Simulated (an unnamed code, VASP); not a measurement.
## Te2Mo in two plane-wave programs

Wanted: the spread between two codes on one cell, functional and k mesh. The cell is taken from a series of VASP runs on this material, whose earlier steps may have relaxed, scaled or displaced it; both programs get it as it stands.

Calculated with the unnamed code; plane waves, with VASP 6.6.1 beside it; zone-centre phonons at PBEsol and relaxation of cell and atoms at r2SCAN.

### Step 1. Starting point

The structure is hexagonal, space group P6_3/mmc (No. 194). The conventional cell has a = 3.494 Å, b = 3.494 Å, c = 13.998 Å, α = 90.00°, β = 90.00°, γ = 120.00°. Nearest to Te lie 3 Mo at 2.71 Å. Mo has 6 Te at 2.71 Å nearest. Farther neighbours and most contacts between anions are not listed.

### Step 2. The unnamed code: zone-centre phonons, PBEsol

The unnamed code runs on its default PAW (the set named soft_2) files.

Second derivatives magnify differences that forces hide, and they need a tight electronic threshold.

input.yaml reads:

```yaml
crystal:
  lattice:
    - [3.4940891128, 0.0, 0.0]
    - [-1.7470445564, 3.0259699348, 0.0]
    - [0.0, 0.0, 13.9982596966]
  atoms:
    - { symbol: Te, position: [0.6666666667, 0.3333333333, 0.3791054946] }
    - { symbol: Te, position: [0.3333333333, 0.6666666667, 0.8791054946] }
    - { symbol: Te, position: [0.6666666667, 0.3333333333, 0.1208945054] }
    - { symbol: Te, position: [0.3333333333, 0.6666666667, 0.6208945054] }
    - { symbol: Mo, position: [0.6666666667, 0.3333333333, 0.75] }
    - { symbol: Mo, position: [0.3333333333, 0.6666666667, 0.25] }
hamiltonian:
  xc: pbesol
  pseudopotentials: { kind: paw }
kpoints:
  mp_grid: { grid: [8, 8, 2] }
scf:
  occupations: { method: gaussian, width: 0.03 }
phonons:
  method: dfpt
  qpoints: [[0, 0, 0]]
```

The run is started by

```
dft run input.yaml --threads 4 --pin off --max-ram 9216MiB --backend cpu --events-out ev --progress --plain --runs-dir out
```

Numbers of over 12 decimals in the logs are rounded to 6 here.

Output:

```text
Engine: dft, aarch64-unknown-linux-gnu
Pseudopotentials: kind: paw
Pseudopotential: Te, paw, valence charge 16, recommended cutoff 420 eV (normal), Te.paw
Pseudopotential: Mo, paw, valence charge 14, recommended cutoff 420 eV (normal), Mo.paw
Functional definition: PBEsol
  exchange = pbesol_x
  correlation = pbesol_c
Crystal: 6 atoms, lattice volume = 148.004 Å³
Basis set: ecut = 420 eV, 2849 PW (Γ), exchange–correlation on 48×48×192 points (8 copies of the dense FFT grid, shifted against one another)
Bands: 56, of which v1, the nominal top of the filled ones, is band 46 counted from 1 (45 counted from 0)
Symmetry: 24 space group operations
k-points: 42 of 128 (irreducible under 2 space group operations, time reversal used)
Non-local potential: Te, projectors of the file, l = 0: 2, l = 1: 2, l = 2: 2, l = 3: 2
Non-local potential: Mo, projectors of the file, l = 0: 3, l = 1: 2, l = 2: 2, l = 3: 1
PAW form: soft (Blöchl's): semilocal exchange-correlation on the pseudo side does not see the compensation charge
PAW frozen core: Te, regenerated for the run's functional, and the local potential with it (the file was generated under x = pbe(κ = 0.804, μ = 0.219515), c = pbe(β = 0.066725))
PAW frozen core: Mo, regenerated for the run's functional, and the local potential with it (the file was generated under x = pbe(κ = 0.804, μ = 0.219515), c = pbe(β = 0.066725))
PAW one-centre angular grid: Te, 590 points (default); XC on 64 Gauss nodes
PAW one-centre angular grid: Mo, 590 points (default); XC on 64 Gauss nodes
Initial density: superposition of atomic densities (neutral atoms: chi_scale 0, normalization atom), corrected by the library's trained network
Initial wavefunctions: pseudopotential atomic-orbital guess
Functional: x = pbesol(κ = 0.804, μ = 0.123457), c = pbesol(β = 0.046)
SCF iter   1: F=—  HF=-37402.713894 eV  |F-HF|=—  |Δ(HF+E_count)|=         —  Δρ=5.56e-3  dr2=3.65e-2  ethr=1.77e-3  ⟨swp⟩=7.6  Hψ=9182  notcnv=0  defer=4
preconditioner: auto → Resta (q_TF=auto, 2.520 Å⁻¹)  ε∞=6.9  [insulator: Δε(μ)=0.811 eV  Ē_g=7.554 eV  σ=0.030 eV  W_gap=1.00  n_scr=52 (ndim 8)  ℏωp=18.3 eV  f_vac=0.021  D(μ)=0.00/eV (n_scr^D=0)  ε∞_Penn≈6.9]
SCF iter   2: F=—  HF=-37402.714600 eV  |F-HF|=—  |Δ(HF+E_count)|=   7.06e-4  Δρ=2.90e-3  dr2=1.14e-2  ethr=3.97e-5  ⟨swp⟩=2.4  Hψ=3801  notcnv=0  defer=115
SCF iter   3: F=—  HF=-37402.715048 eV  |F-HF|=—  |Δ(HF+E_count)|=   4.48e-4  Δρ=1.73e-3  dr2=2.05e-3  ethr=1.24e-5  ⟨swp⟩=2.0  Hψ=2700  notcnv=0  defer=115
SCF iter   4: F=—  HF=-37402.715814 eV  |F-HF|=—  |Δ(HF+E_count)|=   7.66e-4  Δρ=7.66e-4  dr2=4.14e-4  ethr=2.22e-6  ⟨swp⟩=1.5  Hψ=2328  notcnv=0  defer=115
SCF iter   5: F=—  HF=-37402.716015 eV  |F-HF|=—  |Δ(HF+E_count)|=   2.02e-4  Δρ=1.70e-4  dr2=4.23e-5  ethr=4.50e-7  ⟨swp⟩=2.3  Hψ=3249  notcnv=0  defer=115
SCF iter   6: F=—  HF=-37402.716033 eV  |F-HF|=—  |Δ(HF+E_count)|=   1.83e-5  Δρ=2.72e-5  dr2=1.13e-6  ethr=4.60e-8  ⟨swp⟩=2.0  Hψ=2918  notcnv=0  defer=115
SCF iter   7: F=—  HF=-37402.716029 eV  |F-HF|=—  |Δ(HF+E_count)|=   4.13e-6  Δρ=7.94e-6  dr2=1.54e-7  ethr=1.23e-9  ⟨swp⟩=2.0  Hψ=3067  notcnv=0  defer=115
SCF iter   8: F=—  HF=-37402.716029 eV  |F-HF|=—  |Δ(HF+E_count)|=   3.12e-8  Δρ=1.18e-6  dr2=2.42e-9  ethr=1.68e-10  ⟨swp⟩=2.0  Hψ=2804  notcnv=0  defer=115
SCF iter   9: F=—  HF=-37402.716029 eV  |F-HF|=—  |Δ(HF+E_count)|=  4.87e-10  Δρ=3.92e-7  dr2=3.15e-10  ethr=2.63e-12  ⟨swp⟩=2.0  Hψ=3076  notcnv=0  defer=115
SCF iter  10: F=-37402.716029 eV  HF=-37402.716029 eV  |F-HF|=7.28e-12  |Δ(HF+E_count)|=  1.46e-11  Δρ=7.04e-8  dr2=8.84e-12  ethr=1.00e-12  ⟨swp⟩=10.9  Hψ=12050  notcnv=0
SCF 1 converged in 10 iterations: F = -37402.716029 eV  dr2 = 8.84e-12
  greatest PAW one-centre occupation: 0.999 electrons in one spin orbital (limit 2), on the Mo atom at site 5 (counted from 0), in its partial waves of l = 0
DFPT response loops at Γ: preconditioner auto → Resta (q_TF=auto, 2.520 Å⁻¹)  ε∞=8.6 (no band partly filled); β = 1.00, the filter's whole step (`scf.mixing.beta` (0.50) is not read by the response loops at its default; to damp them type it under 1.00, their step now; it binds the ground state too); Broyden in place of MSR1
SCF converged after 10 iterations
Free energy (F): -37402.716029 eV
Harris-Foulkes:  -37402.716029 eV  (|F-HF|=7.28e-12)
Internal energy: -37402.716029 eV  (E = F + TS)
E sigma→0 (E₀):  -37402.716029 eV
Fermi energy:    12.898984 eV
--- Per-component energies (eV) ---
  E_band       = -1135.572395
  E_kinetic    = 1611.819050
  E_local      = -7357.678161  (includes V_loc(G=0)·N_el)
  E_nonlocal   = -939.205226
  E_hartree    = 4120.458062
  E_xc         = -860.972278
  E_vxc        = -877.241253  (∫ρ·V_xc dr)
  E_paw        = -24628.669637  (= ΣΔE_a)
  E_vpaw       = -1814.182324  (= ΣTr[D̂ρ^β])
  E_aug_tail   = -0.000621  (compensation charges beyond the density's cutoff)
  E_ewald      = -9350.385077
  E_core_change = 1.917859  (= ΣΔE_core)
  E_smearing   = -0.000000  (= −TS)
  E_closure    = 0.000000  (closes the sum)
  Σ components = -37402.716029   (vs F -37402.716029, Δ=0.00e0)
--- Band table (eV; the first three rows and the last of 42) ---
  k-point 0: bands = [... 42 lower, 11.5523, 11.5523, 12.1436, 12.4932, 15.5227, 15.5227, 15.6553, 15.6553, ... 6 higher]
  k-point 1: bands = [... 42 lower, 11.5355, 11.5355, 12.4038, 12.4038, 15.5608, 15.5608, 15.5608, 15.5608, ... 6 higher]
  k-point 2: bands = [... 42 lower, 11.4513, 11.4616, 12.2674, 12.3939, 14.8294, 14.9103, 14.9251, 14.9686, ... 6 higher]
  k-point 41: bands = [... 42 lower, 10.8397, 10.8397, 12.0292, 12.0292, 13.7618, 13.7618, 14.1857, 14.1857, ... 6 higher]
--- Phonons (Γ-DFPT): 4 representative perturbations + reference, on 42 of 128 k-points (Σ response iterations 13) ---
  k mesh reduced under 2 symmetry operations, with k and −k counted as one. Each operation leaves every solved perturbation unchanged. A smaller set is not used because it would not reduce the number of displacements times k-points to solve
  ASR residual: 2.215e-4 → 0.000e0 eV/Å²; symmetrization residual: 5.168e-5 eV/Å²
  ASR residual per site (eV/Å²): 1.02e-4 1.02e-4 1.02e-4 1.02e-4 2.21e-4 2.21e-4
  Γ frequencies (cm⁻¹): 0.00 0.00 0.00 25.69 25.69 32.73 117.10 117.10 118.91 118.91 171.31 173.64 235.55 235.55 235.65 235.65 285.96 291.12
  non-analytic LO–TO correction: not included (Born effective charges unavailable; polar crystals: no LO–TO splitting at Γ)
--- Phonons (arbitrary-q DFPT): 1 explicit q-point ---
  q = [0, 0, 0] (of the zone-centre solve; hermiticity 4.67e-6, symmetrization 4.49e-7): -0.00 -0.00 0.00 25.69 25.69 32.73 117.10 117.10 118.91 118.91 171.31 173.64 235.55 235.55 235.65 235.65 285.96 291.12
  sum rule: each row above includes the acoustic sum rule's correction from the zone centre's row sums; it moved no ω² by more than (0.79 cm⁻¹)²
```

Wall time 51 s (4 threads of Arm Neoverse V1, shared host); peak memory 1.4 GiB; 3.2 min of CPU time.

Reading the cycles: dr2 is the Hartree energy of the density residual (eV), the measure of convergence; HF is the Harris–Foulkes estimate of the energy, which meets the free energy F at convergence.

(Continued in part 2 of 3.)

[Lines on the potential files, build, host, timing and source positions are cut from VASP's logs without a mark.]

[Logs are printed without paths, hosts, clocks, repeated set-up lines and the standing remarks that a program may print on its own settings, such as how far it seeks lower states.]

[Hosts, paths, dates, database ids (printed as entryN), source tags and the programs' standing remarks are cut or masked in the printed files.]
